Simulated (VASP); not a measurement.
Level of theory: RPBE GGA, VASP's PBE PAW potentials (set 64) (plane waves; VASP). For the first row: Run with 520 eV cut-off, 8×8×8 Γ-centred mesh, Gaussian smearing of 0.050 eV, potentials Al P.

```tsv
system	energy (eV/atom)
AlP (zinc blende)	-4.9175
Al atom	-0.3445
P atom	-1.9312
```

Atoms are spin-polarised in a large box without symmetry, with the spin fixed by Hund's rule, and may not be in the lowest state of each functional; no zero-point energy is added.

Question: What is the cohesive energy per atom of AlP?

Answer: The references average (1×(-0.3445) + 1×(-1.9312))/2 = -1.1379 eV, so the cohesive energy is -1.1379 − (-4.9175) = 3.780 eV/atom. Measured: 4.320 eV/atom at 0 K (as given by Daniel Mejia-Rodriguez et al., Physical Review B (2018), arXiv:1807.09216; static lattice: zero-point vibration energy added).
